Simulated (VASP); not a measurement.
# TiWC2 (P1) in VASP: single point with PBEsol

Aim: the single point of TiWC2 with PBEsol.

Program: VASP 6.6.1. These are calculated values, not measurements. Logs are shortened: lines on timing, memory, paths and dates and some standing lists are left out, and cuts for length are marked.

## (1) The cell of the first run

The typed cell holds 4 atoms: a = 5.124 Å, b = 5.080 Å, c = 5.163 Å, α = 33.09°, β = 33.27°, γ = 34.31°.

## (2) Single point, PBEsol (atoms moved at random and the cell strained at random)

INCAR reads:

```
ALGO     = Normal         # electronic algorithm
EDIFF    = 1E-6           # SCF threshold, eV
ENCUT    = 520            # plane-wave cutoff, eV
GGA      = PS             # functional
ISIF     = 2              # what is computed and relaxed
ISMEAR   = 0              # smearing method
LASPH    = True           # aspherical terms in the spheres
LCHARG   = True           # write CHGCAR
LELF     = True           # ELF
LREAL    = False          # projectors in reciprocal space
LVHAR    = True         
LWAVE    = False          # write WAVECAR
NBANDS   = 25             # bands
NELM     = 100            # most SCF steps
PREC     = Accurate       # precision mode
SIGMA    = 0.1            # smearing width, eV
```

KPOINTS reads:

```
k-points
0
Gamma
  14 14 14
```

POSCAR reads:

```
TiWC2
1.0
    1.5433330429      0.7697031213      4.8253551252
   -1.4664718416      0.7535609727      4.8048552102
    0.0244510899     -1.7536433910      4.8554756561
Ti W C
1 1 2
Direct
    0.4723522271      0.5218561202      0.5013766622
    0.0517985739     -0.0083998806     -0.0632819748
    0.2168710857      0.2667008338      0.2934452568
    0.7589781132      0.7198429265      0.7684600557
```

Potentials or basis: VASP PAW PBE potentials, release 64 (Ti_sv, W_sv, C).

The run is started by

```sh
$ cat potpaw_PBE.64/Ti_sv/POTCAR potpaw_PBE.64/W_sv/POTCAR potpaw_PBE.64/C/POTCAR > POTCAR
$ mpirun -np 1 vasp_std > vasp.out
```

OUTCAR:

```text
EDIFF = 1E-6
   ENCUT = 520
   GGA = PS
   ISIF = 2
   ISMEAR = 0
   LASPH = True
   LREAL = False
   NELM = 100
   PREC = Accurate

 ion  position               nearest neighbor table
   1  0.472  0.522  0.501-   4 2.02   4 2.06   3 2.13   3 2.17   4 2.18   3 2.26   2 2.79   2 2.88
                             2 2.93   2 2.99   2 3.03   2 3.17
   2  0.052  0.992  0.937-   3 1.78   3 1.94   4 2.07   4 2.08   3 2.22   4 2.30   1 2.79   1 2.88
                             1 2.93   1 2.99   1 3.03   1 3.17
   3  0.217  0.267  0.293-   2 1.78   2 1.94   1 2.13   1 2.17   2 2.22   1 2.26
   4  0.759  0.720  0.768-   1 2.02   1 2.06   2 2.07   2 2.08   1 2.18   2 2.30

  LATTYP: Found a triclinic cell.
 ALAT       =     2.9453670832
 B/A-ratio  =     2.8485300198
 C/A-ratio  =     1.0219160794
 COS(alpha) =     0.0007475372
 COS(beta)  =     0.5201906471
 COS(gamma) =     0.6989806628

  Lattice vectors:

 A1 = (  -1.5188819530,  -2.5233465123,   0.0301205309)
 A2 = (  -0.0035079316,  -6.7841942670,   4.9362166329)
 A3 = (  -3.0098048845,  -0.0161421486,  -0.0204999150)

Analysis of symmetry for initial positions (statically):
=====================================================================
 Subroutine PRICEL returns:
 Original cell was already a primitive cell.

 Routine SETGRP: Setting up the symmetry group for a
 triclinic supercell.

 Subroutine GETGRP returns: Found  1 space group operations
 (whereof  1 operations were pure point group operations)
 out of a pool of  2 trial point group operations.

The static configuration has the point symmetry C_1 .

Analysis of symmetry for dynamics (positions and initial velocities):
=====================================================================
 Subroutine PRICEL returns:
 Original cell was already a primitive cell.

 Routine SETGRP: Setting up the symmetry group for a
 triclinic supercell.

 Subroutine GETGRP returns: Found  1 space group operations
 (whereof  1 operations were pure point group operations)
 out of a pool of  2 trial point group operations.

The dynamic configuration has the point symmetry C_1 .

 Subroutine INISYM returns: Found  1 space group operations
 (whereof  1 operations are pure point group operations),
 and found     1 'primitive' translations

----------------------------------------------------------------------------------------

                                     Primitive cell

  volume of cell :      36.5424

  direct lattice vectors                    reciprocal lattice vectors
     1.543333043  0.769703121  4.825355125     0.330709278  0.198068790  0.069870770
    -1.466471842  0.753560973  4.804855210    -0.333837902  0.201837801  0.074578528
     0.024451090 -1.753643391  4.855475656     0.001699746 -0.396573641  0.062714699

  length of vectors
     5.124292328  5.079864899  5.162509743     0.391767529  0.397175276  0.401505511

  position of ions in fractional coordinates (direct lattice)
     0.472352227  0.521856120  0.501376662
     0.051798574  0.991600119  0.936718025
     0.216871086  0.266700834  0.293445257
     0.758978113  0.719842927  0.768460056

  ion indices of the primitive-cell ions
   primitive index   ion index
                 1           1
                 2           2
                 3           3
                 4           4

----------------------------------------------------------------------------------------

 KPOINTS: k-points

Automatic generation of k-mesh.
 Grid dimensions read from file:
 generate k-points for:   14   14   14

 Generating k-lattice:

  Cartesian coordinates                     Fractional coordinates (reciprocal lattice)
     0.023622091  0.014147771  0.004990769     0.071428571  0.000000000  0.000000000
    -0.023845564  0.014416986  0.005327038     0.000000000  0.071428571  0.000000000
     0.000121410 -0.028326689  0.004479621    -0.000000000  0.000000000  0.071428571

  Length of vectors
     0.027983395  0.028369663  0.028678965

  Shift w.r.t. Gamma in fractional coordinates (k-lattice)
     0.000000000  0.000000000  0.000000000

 Subroutine IBZKPT returns following result:
 ===========================================

 Found   1376 irreducible k-points:

 Following reciprocal coordinates:
            Coordinates               Weight
  0.000000  0.000000  0.000000      1.000000
  0.071429  0.000000  0.000000      2.000000
  0.142857  0.000000  0.000000      2.000000
  0.214286  0.000000  0.000000      2.000000
  0.285714  0.000000  0.000000      2.000000
  0.357143  0.000000  0.000000      2.000000
[... 16 lines left out ...]
 -0.000000  0.142857  0.000000      2.000000
  0.071429  0.142857  0.000000      2.000000
 [... further k-points ...]
   k-points           NKPTS =   1376   k-points in BZ     NKDIM =   1376   number of bands    NBANDS=     25
   number of dos      NEDOS =    301   number of ions     NIONS =      4
   total plane-waves  NPLWV =  64000
   dimension x,y,z NGX =    40 NGY =   40 NGZ =   40
   dimension x,y,z NGXF=    80 NGYF=   80 NGZF=   80
   ions per type =               1   1   2
   NGX,Y,Z   is equivalent  to a cutoff of  12.98, 13.09, 12.88 a.u.
   NGXF,Y,Z  is equivalent  to a cutoff of  25.95, 26.18, 25.76 a.u.
 SYSTEM =  unknown system
   PREC   = accura    normal or accurate (medium, high low for compatibility)
   ISTART =      0    job   : 0-new  1-cont  2-samecut
   ICHARG =      2    charge: 1-file 2-atom 10-const
   ISPIN  =      1    spin polarized calculation?
   LNONCOLLINEAR =      F non collinear calculations
   LSORBIT =      F    spin-orbit coupling
   LASPH  =      T    aspherical Exc in radial PAW
   ENCUT  =  520.0 eV  38.22 Ry    6.18 a.u.   9.53  9.45  9.60*2*pi/ulx,y,z
   NELM   =    100;   NELMIN=  2; NELMDL= -5     # of ELM steps
   EDIFF  = 0.1E-05   stopping-criterion for ELM
   LREAL  =      F    real-space projection
   EDIFFG = 0.1E-04   stopping-criterion for IOM
   NSW    =      0    number of steps for IOM
   IBRION =     -1    ionic relax: 0-MD 1-quasi-New 2-CG
   NFREE  =      0    steps in history (QN), initial steepest desc. (CG)
   ISIF   =      2    stress and relaxation
   ISYM   =      2    0-nonsym 1-usesym 2-fastsym
   POTIM  = 0.5000    time-step for ionic-motion
   TEBEG  =    0.0;   TEEND  =   0.0 temperature during run
   PSTRESS=    0.0 pullay stress
   NELECT =      34.0000    total number of electrons
   NUPDOWN=      -1.0000    fix difference up-down
   EMIN   =  10.00;   EMAX   =-10.00  energy-range for DOS
   EFERMI =   0.00;   METHOD = LEGACY
   ISMEAR =     0;   SIGMA  =   0.10  broadening in eV -4-tet -1-fermi 0-gaus
   EFERMI_NEDOS =   21; number of points for ismear=-14 and -15
   IALGO  =     38    algorithm
   IMIX   =      4    mixing-type and parameters
     AMIX     =   0.40;   BMIX     =  1.00
     AMIX_MAG =   1.60;   BMIX_MAG =  1.00
  volume/ion in A,a.u.               =       9.14        61.65
  Fermi-wavevector in a.u.,A,eV,Ry     =   1.598216  3.020191 34.753302  2.554296
  Thomas-Fermi vector in A             =   2.695701
   LORBIT       =      0    0 simple, 1 ext, 2 COOP (PROOUT), +10 PAW based schemes
   GGA     = PS    functional components
   LHFCALC =     F    Hartree Fock is set to
   AEXX    =    0.0000 exact exchange contribution
   IVDW    =     0    specifies the selected vdW correction
   LEPSILON=     F    determine dielectric tensor
   LRPA    =     F    only Hartree local field effects (RPA)
 non-spin polarized calculation
 Gauss-broadening in eV      SIGMA  =   0.10
  energy-cutoff  :      520.00
  volume of cell :       36.54
 maximum number of plane-waves:      1009
 NGX is ok and might be reduce to    40
   NGX = 19   NGY = 19   NGZ = 19

 number of electron      34.0000000 magnetization

 Free energy of the ion-electron system (eV)
  ---------------------------------------------------
  ext. energy  EPLUGINS =         0.00000000
  ---------------------------------------------------
  free energy    TOTEN  =       -41.55018793 eV

  energy without entropy =      -41.54365449  energy(sigma->0) =      -41.54692121

 E-fermi :  12.7257     XC(G=0): -14.0005

 val. band max:       12.7233066781   @ k =   0.2143   0.2857   0.3571
 cond. band min:      12.7284498248   @ k =   0.4286   0.3571   0.2143
 fundamental gap:      0.0051431467
 Fermi energy:        12.7256614117

 k-point     1 :       0.0000    0.0000    0.0000
  band No.  band energies     occupation
      1     -61.9328      2.00000
      2     -44.0145      2.00000
      3     -26.4791      2.00000
      4     -26.1772      2.00000
      5     -26.0365      2.00000
      6     -20.5529      2.00000
[... 17 lines left out ...]
     24      16.8283      0.00000
     25      19.3157      0.00000

 k-point     2 :       0.0714    0.0000    0.0000
  band No.  band energies     occupation
      1     -61.9304      2.00000
      2     -44.0109      2.00000
      3     -26.4746      2.00000
      4     -26.1842      2.00000
      5     -26.0735      2.00000
      6     -20.5501      2.00000
[... 17 lines left out ...]
     24      16.7969      0.00000
     25      19.5236      0.00000

 k-point     3 :       0.1429    0.0000    0.0000
  band No.  band energies     occupation
      1     -61.9239      2.00000
      2     -44.0006      2.00000
      3     -26.4650      2.00000
      4     -26.2042      2.00000
      5     -26.1721      2.00000
      6     -20.5425      2.00000
[... 17 lines left out ...]
     24      17.0599      0.00000
     25      19.7019      0.00000

 k-point     4 :       0.2143    0.0000    0.0000
  band No.  band energies     occupation
      1     -61.9145      2.00000
      2     -43.9858      2.00000
      3     -26.4721      2.00000
      4     -26.2975      2.00000
      5     -26.2257      2.00000
      6     -20.5334      2.00000
[... 17 lines left out ...]
     24      18.1504      0.00000
     25      19.3456      0.00000

 k-point     5 :       0.2857    0.0000    0.0000
  band No.  band energies     occupation
      1     -61.9039      2.00000
      2     -43.9693      2.00000
      3     -26.5571      2.00000
      4     -26.3588      2.00000
      5     -26.2459      2.00000
      6     -20.5508      2.00000
[... 17 lines left out ...]
     24      18.1882      0.00000
     25      19.8589      0.00000

 k-point     6 :       0.3571    0.0000    0.0000
  band No.  band energies     occupation
      1     -61.8945      2.00000
      2     -43.9544      2.00000
      3     -26.6831      2.00000
      4     -26.3723      2.00000
      5     -26.2527      2.00000
      6     -20.6427      2.00000
[... 17 lines left out ...]
     24      18.2361      0.00000
     25      20.7397      0.00000
[... 393 lines left out ...]
 k-point    21 :      -0.1429    0.0714   -0.0000
  band No.  band energies     occupation
      1     -61.9182      2.00000
      2     -43.9919      2.00000
      3     -26.4536      2.00000
      4     -26.2841      2.00000
      5     -26.2018      2.00000
      6     -20.5337      2.00000
[... 17 lines left out ...]
     24      17.6836      0.00000
     25      19.7305      0.00000

 k-point    22 :      -0.0714    0.0714   -0.0000
  band No.  band energies     occupation
      1     -61.9260      2.00000
      2     -44.0042      2.00000
      3     -26.4652      2.00000
      4     -26.2309      2.00000
      5     -26.1129      2.00000
      6     -20.5436      2.00000
[... 17 lines left out ...]
     24      17.0690      0.00000
     25      19.8439      0.00000

 k-point    23 :      -0.0000    0.1429    0.0000
  band No.  band energies     occupation
      1     -61.9229      2.00000
      2     -44.0001      2.00000
      3     -26.4710      2.00000
      4     -26.3069      2.00000
      5     -26.0814      2.00000
      6     -20.5424      2.00000
[... 17 lines left out ...]
     24      17.5128      0.00000
     25      20.1561      0.00000

 k-point    24 :       0.0714    0.1429    0.0000
  band No.  band energies     occupation
      1     -61.9244      2.00000
      2     -44.0025      2.00000
      3     -26.4781      2.00000
      4     -26.2915      2.00000
      5     -26.0601      2.00000
      6     -20.5468      2.00000
[... 17 lines left out ...]
     24      17.3934      0.00000
     25      20.0641      0.00000

 [... further k-points ...]
[... 5 lines left out ...]
  --------------------------------------------------------------------------------------
  -------------------------------------------------------------------------------------
  Total        8.6180277     18.1147281     13.3235609     -2.8397274     -2.3913017     -2.2072616
  in kB      377.8520659    794.2289926    584.1632432   -124.5060838   -104.8451372    -96.7760128
  external PRESSURE =     585.4147672 kB  Pullay stress =       0.0000000 kB

 VOLUME and BASIS-vectors are now :
 -----------------------------------------------------------------------------
  energy-cutoff  :      520.00
  volume of cell :       36.54
      direct lattice vectors                 reciprocal lattice vectors
     1.543333043  0.769703121  4.825355125     0.330709278  0.198068790  0.069870770
    -1.466471842  0.753560973  4.804855210    -0.333837902  0.201837801  0.074578528
     0.024451090 -1.753643391  4.855475656     0.001699746 -0.396573641  0.062714699

 POSITION                                       TOTAL-FORCE (eV/Angst)
 -----------------------------------------------------------------------------------
     -0.02403     -0.12241      7.22113         0.647759     -0.896722      0.349705
     -1.35131     -0.85557      9.56265        -1.492749     -4.950920      5.916202
     -0.04923     -0.14670      3.75276         1.987305      4.803339     -6.810265
      0.13452     -0.22097     10.85232        -1.142314      1.044304      0.544358
 -----------------------------------------------------------------------------------
    total drift:                               -0.000029     -0.000165     -0.000116

  FREE ENERGIE OF THE ION-ELECTRON SYSTEM (eV)
  ---------------------------------------------------
  free  energy   TOTEN  =       -41.5501879262 eV

  energy  without entropy=      -41.5436544880  energy(sigma->0) =      -41.54692121
```

Wall time 55 min (1 thread of Intel Xeon Platinum 8259CL at 2.50GHz (Skylake/Cascade Lake), shared host); peak memory 1.3 GiB.

Results:

```
Free energy            : -41.5502 eV
Pressure               : 58.5 GPa
Largest force          : 8.567 eV/Å
Band gap on the k mesh : zero (bands 17 and 18 overlap by 1.44 eV)
```

Forces on the atoms (eV/Å):
```
Ti   0.648 -0.897  0.350
W   -1.493 -4.951  5.916
C    1.987  4.803 -6.810
C   -1.142  1.044  0.544
```

Levels at points of the mesh, in eV from the Fermi level:
| k point | band 14 | band 15 | band 16 | band 17 | band 18 | band 19 | band 20 | band 21 |
| --- | --- | --- | --- | --- | --- | --- | --- | --- |
| (0.00, 0.00, 0.00) | -2.65 | -2.10 | -1.71 | -1.02 | 0.31 | 0.65 | 1.13 | 1.88 |
| (0.50, 0.00, 0.00) | -5.50 | -4.08 | -2.60 | -0.90 | 1.23 | 2.09 | 2.85 | 3.36 |
| (0.00, 0.50, 0.00) | -4.54 | -4.48 | -2.98 | -0.19 | 0.13 | 2.05 | 2.66 | 3.13 |
| (0.50, 0.50, 0.00) | -4.62 | -4.11 | -1.74 | -1.25 | 1.85 | 2.23 | 2.54 | 2.99 |
| (0.00, 0.00, 0.50) | -5.13 | -4.19 | -3.48 | -0.16 | 0.27 | 2.19 | 2.84 | 3.47 |
| (0.50, 0.00, 0.50) | -4.66 | -4.38 | -1.80 | -0.90 | 1.95 | 2.09 | 2.47 | 3.05 |
| (0.00, 0.50, 0.50) | -4.93 | -4.21 | -1.55 | -0.68 | 1.80 | 2.56 | 2.81 | 3.15 |
| (0.50, 0.50, 0.50) | -3.95 | -3.42 | -2.77 | -0.48 | -0.36 | 0.77 | 1.21 | 1.42 |

Caveat: the cell differs from its parent crystal (atoms moved at random and the cell strained at random); the pressure is far from zero, so the cell isn’t at rest at this level; the potentials were made for another functional, which shifts forces and pressure; spin-orbit coupling is left out, which moves the levels of the heavy elements.
